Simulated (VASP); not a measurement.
# Si in VASP: a series of runs, part 2 of 2

VASP 6.6.1. The steps go on from the part before.

### 4 Single point, PBE (volume 18.001 Å^3 an atom, c/a of the conventional cell 1.0371)

INCAR reads:

```
SYSTEM = Si
ALGO = Normal ; EDIFF = 1E-6
ENCUT = 520 ; GGA = PE
ISIF = 2 ; ISMEAR = 0
LASPH = .True. ; LCHARG = .True.
LELF = .True. ; LREAL = .False.
LVHAR = .True. ; LWAVE = .False.
NBANDS = 11 ; NELM = 100
PREC = Accurate ; SIGMA = 0.05
```

KPOINTS reads:

```
k-points
0
Gamma
  10 10 10
  0 0 0
```

POSCAR reads:

```
Si
1.0
    0.0000000000      2.5891586700      2.6852164566
    2.5891586700      0.0000000000      2.6852164566
    2.5891586700      2.5891586700      0.0000000000
Si
2
Direct
    0.5000000000      0.5000000000      0.5000000000
    0.7500000000      0.7500000000      0.7500000000
```

Potentials or basis: VASP PAW PBE potentials, release 64 (Si).

Launch:

```
cat potpaw_PBE.64/Si/POTCAR > POTCAR
mpirun -np 1 vasp_std > vasp.out
```

OUTCAR:

```text
SYSTEM = Si
   EDIFF = 1E-6
   ENCUT = 520
   GGA = PE
   ISIF = 2
   ISMEAR = 0
   LASPH = .True.
   LREAL = .False.
   NELM = 100
   PREC = Accurate

 ion  position               nearest neighbor table
   1  0.500  0.500  0.500-   2 2.27   2 2.27   2 2.27   2 2.27
   2  0.750  0.750  0.750-   1 2.27   1 2.27   1 2.27   1 2.27

  LATTYP: Found a body centered tetragonal cell.
 ALAT       =     3.6616233062
 C/A-ratio  =     1.4666808855

  Lattice vectors:

 A1 = (  -2.5891586700,   0.0000000000,   2.6852164566)
 A2 = (   2.5891586700,   0.0000000000,   2.6852164566)
 A3 = (   0.0000000000,   2.5891586700,  -2.6852164566)

Analysis of symmetry for initial positions (statically):
=====================================================================
 Subroutine PRICEL returns:
 Original cell was already a primitive cell.

 Routine SETGRP: Setting up the symmetry group for a
 body centered tetragonal supercell.

 Subroutine GETGRP returns: Found 16 space group operations
 (whereof  8 operations were pure point group operations)
 out of a pool of 16 trial point group operations.

The static configuration has the point symmetry D_2d.
 The point group associated with its full space group is D_4h.

Analysis of symmetry for dynamics (positions and initial velocities):
=====================================================================
 Subroutine PRICEL returns:
 Original cell was already a primitive cell.

 Routine SETGRP: Setting up the symmetry group for a
 body centered tetragonal supercell.

 Subroutine GETGRP returns: Found 16 space group operations
 (whereof  8 operations were pure point group operations)
 out of a pool of 16 trial point group operations.

The dynamic configuration has the point symmetry D_2d.
 The point group associated with its full space group is D_4h.

 Subroutine INISYM returns: Found 16 space group operations
 (whereof  8 operations are pure point group operations),
 and found     1 'primitive' translations

----------------------------------------------------------------------------------------

                                     Primitive cell

  volume of cell :      36.0020

  direct lattice vectors                    reciprocal lattice vectors
     0.000000000  2.589158670  2.685216457    -0.193112923  0.193112923  0.186204728
     2.589158670  0.000000000  2.685216457     0.193112923 -0.193112923  0.186204728
     2.589158670  2.589158670  0.000000000     0.193112923  0.193112923 -0.186204728

  length of vectors
     3.730164881  3.730164881  3.661623306     0.330541076  0.330541076  0.330541076

  position of ions in fractional coordinates (direct lattice)
     0.500000000  0.500000000  0.500000000
     0.750000000  0.750000000  0.750000000

  ion indices of the primitive-cell ions
   primitive index   ion index
                 1           1
                 2           2

----------------------------------------------------------------------------------------

 KPOINTS: k-points

Automatic generation of k-mesh.
 Grid dimensions read from file:
 generate k-points for:   10   10   10

 Generating k-lattice:

  Cartesian coordinates                     Fractional coordinates (reciprocal lattice)
    -0.019311292  0.019311292  0.018620473     0.100000000  0.000000000  0.000000000
     0.019311292 -0.019311292  0.018620473     0.000000000  0.100000000  0.000000000
     0.019311292  0.019311292 -0.018620473    -0.000000000 -0.000000000  0.100000000

  Length of vectors
     0.033054108  0.033054108  0.033054108

  Shift w.r.t. Gamma in fractional coordinates (k-lattice)
     0.000000000  0.000000000  0.000000000

 Subroutine IBZKPT returns following result:
 ===========================================

 Found    102 irreducible k-points:

 Following reciprocal coordinates:
            Coordinates               Weight
  0.000000  0.000000  0.000000      1.000000
  0.100000 -0.000000  0.000000      8.000000
  0.200000 -0.000000  0.000000      8.000000
  0.300000 -0.000000  0.000000      8.000000
  0.400000 -0.000000  0.000000      8.000000
  0.500000  0.000000  0.000000      4.000000
[... 16 lines left out ...]
  0.300000  0.300000  0.000000      2.000000
  0.400000  0.300000  0.000000      8.000000
 [... further k-points ...]
   k-points           NKPTS =    102   k-points in BZ     NKDIM =    102   number of bands    NBANDS=     11
   number of dos      NEDOS =    301   number of ions     NIONS =      2
   total plane-waves  NPLWV =  21952
   dimension x,y,z NGX =    28 NGY =   28 NGZ =   28
   dimension x,y,z NGXF=    56 NGYF=   56 NGZF=   56
   ions per type =               2
   NGX,Y,Z   is equivalent  to a cutoff of  12.48, 12.48, 12.71 a.u.
   NGXF,Y,Z  is equivalent  to a cutoff of  24.96, 24.96, 25.43 a.u.
 SYSTEM =  Si
   PREC   = accura    normal or accurate (medium, high low for compatibility)
   ISTART =      0    job   : 0-new  1-cont  2-samecut
   ICHARG =      2    charge: 1-file 2-atom 10-const
   ISPIN  =      1    spin polarized calculation?
   LNONCOLLINEAR =      F non collinear calculations
   LSORBIT =      F    spin-orbit coupling
   LASPH  =      T    aspherical Exc in radial PAW
   ENCUT  =  520.0 eV  38.22 Ry    6.18 a.u.   6.94  6.94  6.81*2*pi/ulx,y,z
   NELM   =    100;   NELMIN=  2; NELMDL= -5     # of ELM steps
   EDIFF  = 0.1E-05   stopping-criterion for ELM
   LREAL  =      F    real-space projection
[... 7 lines left out ...]
   TEBEG  =    0.0;   TEEND  =   0.0 temperature during run
   PSTRESS=    0.0 pullay stress
   NELECT =       8.0000    total number of electrons
   NUPDOWN=      -1.0000    fix difference up-down
   EMIN   =  10.00;   EMAX   =-10.00  energy-range for DOS
   EFERMI =   0.00;   METHOD = LEGACY
   ISMEAR =     0;   SIGMA  =   0.05  broadening in eV -4-tet -1-fermi 0-gaus
   EFERMI_NEDOS =   21; number of points for ismear=-14 and -15
   IALGO  =     38    algorithm
   IMIX   =      4    mixing-type and parameters
     AMIX     =   0.40;   BMIX     =  1.00
     AMIX_MAG =   1.60;   BMIX_MAG =  1.00
  volume/ion in A,a.u.               =      18.00       121.48
  Fermi-wavevector in a.u.,A,eV,Ry     =   0.991583  1.873821 13.377762  0.983238
  Thomas-Fermi vector in A             =   2.123335
   LORBIT       =      0    0 simple, 1 ext, 2 COOP (PROOUT), +10 PAW based schemes
   GGA     = PE    functional components
   LHFCALC =     F    Hartree Fock is set to
   AEXX    =    0.0000 exact exchange contribution
   IVDW    =     0    specifies the selected vdW correction
   LEPSILON=     F    determine dielectric tensor
   LRPA    =     F    only Hartree local field effects (RPA)
 non-spin polarized calculation
 Gauss-broadening in eV      SIGMA  =   0.05
  energy-cutoff  :      520.00
  volume of cell :       36.00
 maximum number of plane-waves:       994
   NGX = 13   NGY = 13   NGZ = 13

 number of electron       7.9999999 magnetization

 Free energy of the ion-electron system (eV)
  ---------------------------------------------------
  ext. energy  EPLUGINS =         0.00000000
  ---------------------------------------------------
  free energy    TOTEN  =       -10.63704269 eV

  energy without entropy =      -10.63703406  energy(sigma->0) =      -10.63703837

 E-fermi :   7.1337     XC(G=0):  -9.8327

 val. band max:        7.0528359837   @ k =   0.0000   0.0000   0.0000
 cond. band min:       7.2234257629   @ k =   0.4000   0.0000   0.4000
 fundamental gap:      0.1705897792
 Fermi energy:         7.1336642837

 k-point     1 :       0.0000    0.0000    0.0000
  band No.  band energies     occupation
      1      -5.7665      2.00000
      2       6.7712      2.00000
      3       7.0528      1.97776
      4       7.0528      1.97776
      5       9.5260      0.00000
      6       9.5260      0.00000
      7       9.6464      0.00000
      8      11.5776      0.00000
      9      14.3546      0.00000
     10      15.0867      0.00000
     11      15.3583      0.00000
[... 309 lines left out ...]
 k-point    24 :       0.4000    0.3000    0.0000
  band No.  band energies     occupation
      1      -3.4831      2.00000
      2       1.2304      2.00000
      3       3.8900      2.00000
      4       4.4668      2.00000
      5       8.0720      0.00000
      6       9.2172      0.00000
      7      14.3708      0.00000
      8      14.4631      0.00000
      9      17.8348      0.00000
     10      18.8138      0.00000
     11      19.7351      0.00000

 [... further k-points ...]

------------------------ aborting loop because EDIFF is reached ----------------------------------------

  FORCE on cell =-STRESS in cart. coord.  units (eV):
  Direction    XX          YY          ZZ          XY          YZ          ZX
  --------------------------------------------------------------------------------------
  -------------------------------------------------------------------------------------
  Total        3.5867585      3.5867585      2.7637653      0.0000000      0.0000000      0.0000000
  in kB      159.6195518    159.6195518    122.9943379      0.0000000      0.0000000      0.0000000
  external PRESSURE =     147.4111472 kB  Pullay stress =       0.0000000 kB

 VOLUME and BASIS-vectors are now :
 -----------------------------------------------------------------------------
  energy-cutoff  :      520.00
  volume of cell :       36.00
      direct lattice vectors                 reciprocal lattice vectors
     0.000000000  2.589158670  2.685216457    -0.193112923  0.193112923  0.186204728
     2.589158670  0.000000000  2.685216457     0.193112923 -0.193112923  0.186204728
     2.589158670  2.589158670  0.000000000     0.193112923  0.193112923 -0.186204728

 POSITION                                       TOTAL-FORCE (eV/Angst)
 -----------------------------------------------------------------------------------
      2.58916      2.58916      2.68522         0.000000      0.000000     -0.000000
      3.88374      3.88374      4.02782        -0.000000     -0.000000      0.000000
 -----------------------------------------------------------------------------------
    total drift:                                0.000000      0.000000     -0.000000

  FREE ENERGIE OF THE ION-ELECTRON SYSTEM (eV)
  ---------------------------------------------------
  free  energy   TOTEN  =       -10.6370426872 eV

  energy  without entropy=      -10.6370340565  energy(sigma->0) =      -10.63703837
```

OSZICAR:

```text
N       E                     dE             d eps       ncg     rms          rms(c)
DAV:   1     0.865776303743E+01    0.86578E+01   -0.33293E+03  2244   0.595E+02
DAV:   2    -0.103202549570E+02   -0.18978E+02   -0.18115E+02  3015   0.886E+01
DAV:   3    -0.108826501041E+02   -0.56240E+00   -0.56063E+00  2839   0.133E+01
DAV:   4    -0.108867325903E+02   -0.40825E-02   -0.40821E-02  2710   0.145E+00
DAV:   5    -0.108867677352E+02   -0.35145E-04   -0.35145E-04  2913   0.126E-01    0.560E+00
DAV:   6    -0.107106059990E+02    0.17616E+00   -0.10935E-01  2505   0.136E+00    0.344E+00
DAV:   7    -0.106357359156E+02    0.74870E-01   -0.19245E-01  2551   0.191E+00    0.309E-01
DAV:   8    -0.106368566178E+02   -0.11207E-02   -0.74412E-03  2573   0.480E-01    0.919E-02
DAV:   9    -0.106370174725E+02   -0.16085E-03   -0.15085E-04  2840   0.808E-02    0.676E-02
DAV:  10    -0.106370427210E+02   -0.25249E-04   -0.23106E-05  2624   0.277E-02    0.110E-02
DAV:  11    -0.106370426872E+02    0.33799E-07   -0.19649E-06  2669   0.731E-03
   1 F= -.10637043E+02 E0= -.10637038E+02  d E =-.863076E-05
```

stdout:

```text
POSCAR found type information on POSCAR Si
 POSCAR found :  1 types and       2 ions
 scaLAPACK will be used
 LDA part: xc-table for (Slater+PW92), standard interpolation
 POSCAR, INCAR and KPOINTS ok, starting setup
 FFT: planning ... GRIDC
 FFT: planning ... GRID_SOFT
 FFT: planning ... GRID
 WAVECAR not read
 entering main loop
```

Wall time 29 s (1 thread of Intel Xeon 6975P-C, shared host); peak memory 0.17 GiB.

Results:

```yaml
Free_energy: -10.6370 eV
Pressure: 14.7 GPa
Band_gap_on_the_k_mesh: 0.17 eV, indirect (least direct gap 2.47 eV)
```

Stress tensor (GPa, compression positive):
```
15.96  0.00  0.00
 0.00 15.96  0.00
 0.00  0.00 12.30
```

Levels at points of the mesh, in eV from the valence-band top:
```tsv
k point	band 1	band 2	band 3	band 4	band 5	band 6	band 7	band 8	band 9
(0.00, 0.00, 0.00)	-12.82	-0.28	0.00	0.00	2.47	2.47	2.59	4.52	7.30
(0.50, 0.00, 0.00)	-10.20	-7.60	-1.58	-1.19	1.74	3.10	3.34	7.77	10.52
(0.50, 0.50, 0.00)	-8.44	-8.44	-3.03	-3.03	0.59	0.59	11.02	11.02	11.11
(0.50, 0.00, 0.50)	-8.19	-8.19	-3.33	-3.33	0.28	0.28	10.56	10.56	11.62
```

### 5 Summary

```tsv
cell	gap on the mesh (eV)	pressure (GPa)
a = 4.017 Å, angles 60.0°, 2 atoms	0.79	-7.9
a = 3.988 Å, angles 60.0°, 2 atoms	0.76	-6.7
a = 3.730, b = 3.730, c = 3.662 Å, angles 60.6, 60.6, 58.8°, 2 atoms	0.17	14.7
```

Alike in all rows: task single point; level PBE; potentials or basis VASP PAW PBE potentials, release 64 (Si); no spin polarisation; k mesh 10 × 10 × 10; cutoff (eV) 520; smearing gaussian 0.05 eV.

Total energies depend on the potentials used, so only differences within one code and one set of settings carry meaning.
